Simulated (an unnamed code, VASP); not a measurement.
## MoSe2 in two plane-wave programs

One calculation is typed for both programs; each brings its own data sets. How far apart do they land? The structure shown comes from an earlier run, which isn't shown and may have moved the atoms alone.

Method: plane waves, with VASP 6.6.1 beside it; PBEsol, in the unnamed code.

## Step 1: Starting point

It takes space group P6_3/mmc (No. 194, hexagonal). Conventional cell: a = 3.269 Å, b = 3.269 Å, c = 13.126 Å, α = 90.00°, β = 90.00°, γ = 120.00°. Nearest to Mo lie 6 Se at 2.52 Å. Nearest to Se lie 3 Mo at 2.52 Å. Farther neighbours and most contacts between anions are not listed.

## Step 2: unnamed code: elastic constants, PBEsol

The unnamed code runs on its default PAW (the set named soft_2) files.

Elastic constants are differences of stresses under small strains, so they test the stress and the mesh.

File input.yaml:

```yaml
crystal:
  lattice:
    - [3.2692171045, 0.0, 0.0]
    - [-1.6346085522, 2.831225063, 0.0]
    - [0.0, 0.0, 13.1262353816]
  atoms:
    - { symbol: Mo, position: [0.6666666667, 0.3333333333, 0.75] }
    - { symbol: Mo, position: [0.3333333333, 0.6666666667, 0.25] }
    - { symbol: Se, position: [0.3333333333, 0.6666666667, 0.8767948899] }
    - { symbol: Se, position: [0.6666666667, 0.3333333333, 0.3767948899] }
    - { symbol: Se, position: [0.3333333333, 0.6666666667, 0.6232051101] }
    - { symbol: Se, position: [0.6666666667, 0.3333333333, 0.1232051101] }
kpoints:
  mp_grid: { grid: [9, 9, 2] }
hamiltonian:
  xc: pbesol
scf:
  occupations: { method: gaussian, width: 0.02 }
output:
  forces: true
  stress: true
  eigenvalues: true
basis:
  ecutwfc: 590.0
elastic:
  mode: relaxed_ion
  stencil: two_point
```

Run with:

```bash
$ dft run input.yaml --threads 4 --pin off --max-ram 16384MiB --backend cpu --events-out ev --progress --plain --runs-dir out
```

Numbers of over 12 decimals in the logs are rounded to 6 here.

Output:

```text
Engine: dft, aarch64-unknown-linux-gnu
Pseudopotentials: kind: paw
Pseudopotential: Mo, paw, valence charge 14, recommended cutoff 420 eV (normal), Mo.paw
Pseudopotential: Se, paw, valence charge 16, recommended cutoff 420 eV (normal), Se.paw
Functional definition: PBEsol
  exchange = pbesol_x
  correlation = pbesol_c
Crystal: 6 atoms, lattice volume = 121.495 Å³
Basis set: ecut = 590 eV, 3963 PW (Γ), exchange–correlation on 54×54×216 points (8 copies of the dense FFT grid, shifted against one another)
Bands: 56, of which v1, the nominal top of the filled ones, is band 46 counted from 1 (45 counted from 0)
Symmetry: 24 space group operations
Space group: P63/mmc (ITA 194), of the structure as read, at distance tolerance 5.0e-5 Å
k-points: 24 of 162
Non-local potential: Mo, projectors of the file, l = 0: 3, l = 1: 2, l = 2: 2, l = 3: 1
Non-local potential: Se, projectors of the file, l = 0: 2, l = 1: 2, l = 2: 3, l = 3: 1
PAW form: soft (Blöchl's): semilocal exchange-correlation on the pseudo side does not see the compensation charge
PAW frozen core: Mo, regenerated for the run's functional, and the local potential with it (the file was generated under x = pbe(κ = 0.804, μ = 0.219515), c = pbe(β = 0.066725))
PAW frozen core: Se, regenerated for the run's functional, and the local potential with it (the file was generated under x = pbe(κ = 0.804, μ = 0.219515), c = pbe(β = 0.066725))
PAW one-centre angular grid: Mo, 590 points (default); XC on 64 Gauss nodes
PAW one-centre angular grid: Se, 590 points (default); XC on 64 Gauss nodes
Initial density: superposition of atomic densities (neutral atoms: chi_scale 0, normalization atom), corrected by the library's trained network
Initial wavefunctions: pseudopotential atomic-orbital guess
Functional: x = pbesol(κ = 0.804, μ = 0.123457), c = pbesol(β = 0.046)
SCF iter   1: F=—  HF=-31496.077971 eV  |F-HF|=—  |Δ(HF+E_count)|=         —  Δρ=5.61e-3  dr2=1.85e-2  ethr=1.77e-3  ⟨swp⟩=6.5  Hψ=4762  notcnv=0  defer=1
preconditioner: auto → Resta (q_TF=auto, 2.605 Å⁻¹)  ε∞=6.4  [insulator: Δε(μ)=0.989 eV  Ē_g=8.676 eV  σ=0.020 eV  W_gap=1.00  n_scr=40 (ndim 8)  ℏωp=20.2 eV  f_vac=0.054  D(μ)=0.00/eV (n_scr^D=0)  ε∞_Penn≈6.4]
SCF iter   2: F=—  HF=-31496.081459 eV  |F-HF|=—  |Δ(HF+E_count)|=   3.49e-3  Δρ=2.98e-3  dr2=4.76e-3  ethr=2.01e-5  ⟨swp⟩=2.1  Hψ=2298  notcnv=0  defer=50
SCF iter   3: F=—  HF=-31496.083036 eV  |F-HF|=—  |Δ(HF+E_count)|=   1.58e-3  Δρ=1.53e-3  dr2=1.13e-3  ethr=5.18e-6  ⟨swp⟩=2.0  Hψ=1687  notcnv=0  defer=50
SCF iter   4: F=—  HF=-31496.083671 eV  |F-HF|=—  |Δ(HF+E_count)|=   6.35e-4  Δρ=2.64e-4  dr2=9.20e-5  ethr=1.23e-6  ⟨swp⟩=3.0  Hψ=2447  notcnv=0  defer=50
SCF iter   5: F=—  HF=-31496.083663 eV  |F-HF|=—  |Δ(HF+E_count)|=   7.52e-6  Δρ=8.45e-5  dr2=1.36e-5  ethr=1.00e-7  ⟨swp⟩=2.0  Hψ=2350  notcnv=0  defer=50
SCF iter   6: F=—  HF=-31496.083667 eV  |F-HF|=—  |Δ(HF+E_count)|=   3.89e-6  Δρ=1.81e-5  dr2=5.93e-7  ethr=1.48e-8  ⟨swp⟩=2.0  Hψ=1638  notcnv=0  defer=50
SCF iter   7: F=—  HF=-31496.083767 eV  |F-HF|=—  |Δ(HF+E_count)|=   9.96e-5  Δρ=4.08e-6  dr2=4.00e-8  ethr=6.44e-10  ⟨swp⟩=2.0  Hψ=1726  notcnv=0  defer=50
SCF iter   8: F=—  HF=-31496.083767 eV  |F-HF|=—  |Δ(HF+E_count)|=   3.72e-8  Δρ=1.27e-6  dr2=3.07e-9  ethr=4.35e-11  ⟨swp⟩=2.9  Hψ=2324  notcnv=0  defer=50
SCF iter   9: F=—  HF=-31496.083767 eV  |F-HF|=—  |Δ(HF+E_count)|=   2.30e-9  Δρ=2.99e-7  dr2=1.06e-10  ethr=3.33e-12  ⟨swp⟩=2.0  Hψ=1707  notcnv=0  defer=50
SCF iter  10: F=—  HF=-31496.083767 eV  |F-HF|=—  |Δ(HF+E_count)|=  7.28e-11  Δρ=7.39e-8  dr2=5.16e-12  ethr=1.15e-13 (applied; sched 1.00e-12)  ⟨swp⟩=2.6  Hψ=2143  notcnv=0  defer=50
[...]
SCF 1 converged in 12 iterations: F = -31496.083767 eV  dr2 = 3.23e-14
  greatest PAW one-centre occupation: 1.000 electrons in one spin orbital (limit 2), on the Se atom at site 5 (counted from 0), in its partial waves of l = 2
relax step   1: F+E_penalty+E_count = -31496.08376667 eV  Δ(F+E_penalty+E_count) = +0.000e0 eV  max|allowed force component| = 3.863e-4 eV/Å  Δτ_max = 0.0000 Å  (12 SCF iters, accepted)
Initial density: handed on by an earlier stage of this run
Initial wavefunctions: pseudopotential atomic-orbital guess (no wavefunctions were taken with the density)
[...]
SCF iter   5: F=—  HF=-31496.083747 eV  |F-HF|=—  |Δ(HF+E_count)|=  3.64e-12  Δρ=2.38e-7  dr2=1.74e-10  ethr=5.52e-13 (applied; sched 1.00e-12)  ⟨swp⟩=2.0  Hψ=4898  notcnv=0  defer=102
SCF iter   6: F=—  HF=-31496.083747 eV  |F-HF|=—  |Δ(HF+E_count)|=  2.55e-11  Δρ=7.71e-8  dr2=1.75e-11  ethr=1.89e-13 (applied; sched 1.00e-12)  ⟨swp⟩=3.0  Hψ=4945  notcnv=0  defer=102
SCF iter   7: F=—  HF=-31496.083747 eV  |F-HF|=—  |Δ(HF+E_count)|=  7.28e-12  Δρ=3.69e-8  dr2=4.56e-12  ethr=1.90e-14 (applied; sched 1.00e-12)  ⟨swp⟩=2.0  Hψ=4874  notcnv=0  defer=102
SCF iter   8: F=—  HF=-31496.083747 eV  |F-HF|=—  |Δ(HF+E_count)|=  3.64e-12  Δρ=1.42e-8  dr2=4.10e-13  ethr=4.96e-15 (applied; sched 1.00e-12)  ⟨swp⟩=2.0  Hψ=4878  notcnv=0  defer=102
SCF iter   9: F=-31496.083747 eV  HF=-31496.083747 eV  |F-HF|=3.64e-12  |Δ(HF+E_count)|=    0.00e0  Δρ=3.82e-9  dr2=2.14e-14  ethr=1.00e-12  ⟨swp⟩=4.1  Hψ=8475  notcnv=0
SCF 32 converged in 9 iterations: F = -31496.083747 eV  dr2 = 2.14e-14
relax step   5: F+E_penalty+E_count = -31496.08374685 eV  Δ(F+E_penalty+E_count) = -4.692e-8 eV  max|allowed force component| = 3.564e-5 eV/Å  Δτ_max = 0.0002 Å  (9 SCF iters, accepted)
iter 1 solved again at ethr=1.00e-12 eV; its pass at ethr=3.10e-3 eV (dr2=3.63e-12 eV) is discarded
SCF iter   1: F=—  HF=-31496.083747 eV  |F-HF|=—  |Δ(HF+E_count)|=         —  Δρ=5.22e-8  dr2=1.13e-12  ethr=1.00e-12  ⟨swp⟩=2.4  Hψ=10104  notcnv=0
SCF iter   2: F=—  HF=-31496.083747 eV  |F-HF|=—  |Δ(HF+E_count)|=   1.56e-7  Δρ=2.54e-8  dr2=5.31e-13  ethr=1.23e-15 (applied; sched 1.00e-12)  ⟨swp⟩=3.0  Hψ=7842  notcnv=0
SCF iter   3: F=—  HF=-31496.083747 eV  |F-HF|=—  |Δ(HF+E_count)|=    0.00e0  Δρ=1.65e-8  dr2=1.02e-13  ethr=5.78e-16 (applied; sched 1.00e-12)  ⟨swp⟩=1.0  Hψ=2801  notcnv=0
SCF iter   4: F=-31496.083747 eV  HF=-31496.083747 eV  |F-HF|=7.28e-12  |Δ(HF+E_count)|=    0.00e0  Δρ=1.17e-8  dr2=5.27e-14  ethr=1.00e-12  ⟨swp⟩=3.0  Hψ=6432  notcnv=0
SCF 33 converged in 4 iterations: F = -31496.083747 eV  dr2 = 5.27e-14
SCF converged after 10 iterations
Free energy (F): -31496.083767 eV
Harris-Foulkes:  -31496.083767 eV  (|F-HF|=1.09e-11)
Internal energy: -31496.083767 eV  (E = F + TS)
E sigma→0 (E₀):  -31496.083767 eV
Fermi energy:    12.647718 eV
--- Per-component energies (eV) ---
  E_band       = -1647.284526
  E_kinetic    = 1360.501227
  E_local      = -12073.068314  (includes V_loc(G=0)·N_el)
  E_nonlocal   = -2079.326079
  E_hartree    = 5709.050740
  E_xc         = -780.670471
  E_vxc        = -852.665068  (∫ρ·V_xc dr)
  E_paw        = -13760.001693  (= ΣΔE_a)
  E_vpaw       = 579.172858  (= ΣTr[D̂ρ^β])
  E_aug_tail   = -0.000629  (compensation charges beyond the density's cutoff)
  E_ewald      = -9877.020948
  E_core_change = 4.452400  (= ΣΔE_core)
  E_smearing   = -0.000000  (= −TS)
  E_closure    = -0.000000  (closes the sum)
  Σ components = -31496.083767   (vs F -31496.083767, Δ=0.00e0)
--- Forces (eV/Å), atoms counted from 1 ---
  atom   1  Mo    -0.00000000     0.00000000     0.00000000
  atom   2  Mo     0.00000000    -0.00000000     0.00000000
  atom   3  Se     0.00000000     0.00000000    -0.00000003
  atom   4  Se    -0.00000000    -0.00000000    -0.00000003
  atom   5  Se     0.00000000     0.00000000     0.00000003
  atom   6  Se    -0.00000000    -0.00000000     0.00000003
  max |Σ_I F_I| component: 3.47e-18 eV/Å
--- Stress (GPa, compression-positive) ---
       -0.000879       0.000000      -0.000000
        0.000000      -0.000879       0.000000
       -0.000000       0.000000       0.001966
  P = ⅓ Tr σ = 0.0001 GPa (0.001 kbar)
--- Band table (eV; the first three rows and the last of 24) ---
  k-point 0: bands = [... 42 lower, 10.7448, 11.0673, 11.2557, 12.1515, 14.7906, 14.7906, 14.8465, 14.8465, ... 6 higher]
  k-point 1: bands = [... 42 lower, 10.7265, 10.7265, 11.9489, 11.9489, 14.8079, 14.8079, 14.8079, 14.8079, ... 6 higher]
  k-point 2: bands = [... 42 lower, 10.7127, 11.1050, 11.5290, 11.8959, 14.3438, 14.3926, 14.4895, 14.5973, ... 6 higher]
  k-point 23: bands = [... 42 lower, 9.6424, 9.6424, 11.8226, 11.8226, 13.4278, 13.4278, 14.3395, 14.3395, ... 6 higher]
--- Elastic constants: 3 strain directions × 2 members + reference (group order 24) ---
  dense FFT box of the reference and of every strained cell: 27×27×108
  strains applied: 11, 33, 23; error gains: componentwise 1.00 (the most a stress slope's error grows in a printed constant), spectral 1.41 (1 for all six strains in a standard setting)
  reference relaxed by the batch: 3 steps; max|allowed force component| 3.86e-4 eV/Å at the deck's positions, 3.80e-8 at the last accepted step, 3.49e-8 by the solve of record
  largest displacement 2.3e-5 Å; the constants are those of the deck's cell at these positions:
  atoms:
    - { symbol: Mo, position: [0.666667, 0.333333, 0.750000] }
    - { symbol: Mo, position: [0.333333, 0.666667, 0.25] }
    - { symbol: Se, position: [0.333333, 0.666667, 0.876797] }
    - { symbol: Se, position: [0.666667, 0.333333, 0.376797] }
    - { symbol: Se, position: [0.333333, 0.666667, 0.623203] }
    - { symbol: Se, position: [0.666667, 0.333333, 0.123203] }
  C = ∂σ_k/∂η_j (tension-positive GPa; Voigt order 11 22 33 23 13 12):
       181.921     40.255      6.876     -0.000     -0.000     -0.000
        40.255    181.921      6.876      0.000      0.000     -0.000
         6.877      6.877     27.822      0.000      0.000      0.000
        -0.000     -0.000     -0.000     13.331     -0.000      0.000
        -0.000      0.000     -0.000      0.000     13.331      0.000
         0.000     -0.000      0.000      0.000      0.000     70.833
  reference stress σ⁰ (GPa):      0.001      0.001     -0.002     -0.000      0.000     -0.000
  C* (energy form; C + prestress term) asymmetry max|C*_kj − C*_jk| = 1.892e-3 GPa — a small one proves nothing (zero by symmetry where the batch's group is 432, −43m or m−3m); a large one is finite-difference/SCF noise where every solve meets its electron count
  moduli (Voigt/Reuss/Hill, GPa): K = 55.52/24.32/39.92   G = 42.01/21.46/31.73   E = 75.26   ν = 0.186
  mechanically stable: yes (min eigenvalue of sym C = 13.33 GPa)
  strain η (Voigt 11):  stress-route row diagonal C_11 = 181.92 GPa, energy-path curvature d²(F+E_count+ΔE)/dδ²/Ω₀ = 181.94 GPa
         δ    σ_11 (GPa)             F (eV)   n_scf  n_hpsi   n_pw
    -2.000e-3      -0.3661      -31496.0834909       4   29405   3992   relax 4 steps, max|allowed force component| 1.27e-5 eV/Å
     2.000e-3       0.3616      -31496.0834915       4   28364   4000   relax 4 steps, max|allowed force component| 1.87e-7 eV/Å
  strain η (Voigt 33):  stress-route row diagonal C_33 = 27.82 GPa, energy-path curvature d²(F+E_count+ΔE)/dδ²/Ω₀ = 27.86 GPa
         δ    σ_33 (GPa)             F (eV)   n_scf  n_hpsi   n_pw
    -2.000e-3      -0.0592      -31496.0837214       4   13980   4000   relax 3 steps, max|allowed force component| 1.24e-6 eV/Å
     2.000e-3       0.0521      -31496.0837294       4   13657   4001   relax 3 steps, max|allowed force component| 1.50e-6 eV/Å
  strain η (Voigt 23):  stress-route row diagonal C_44 = 13.33 GPa, energy-path curvature d²(F+E_count+ΔE)/dδ²/Ω₀ = 13.35 GPa
         δ    σ_23 (GPa)             F (eV)   n_scf  n_hpsi   n_pw
    -2.000e-3      -0.0267      -31496.0837469       4   28069   4000   relax 4 steps, max|allowed force component| 7.72e-6 eV/Å
     2.000e-3       0.0267      -31496.0837469       4   28099   4000   relax 5 steps, max|allowed force component| 3.56e-5 eV/Å
```

The job ended after 2.4 min (4 threads of Arm Neoverse V2, shared host; peak memory 0.89 GiB).

The column dr2 measures how far the density is from self-consistency, as an energy; F and HF (Harris–Foulkes) agree once it is small.

(Part 1 of 2 ends here.)

[Lines on the potential files, build, host, timing and source positions are cut from VASP's logs without a mark.]

[Logs are printed without paths, hosts, clocks, repeated set-up lines and the standing remarks that a program may print on its own settings, such as how far it seeks lower states.]

[Hosts, paths, dates, database ids (printed as entryN), source tags and the programs' standing remarks are cut or masked in the printed files.]

[VASP runs that did not converge can be left out without a line of their own.]
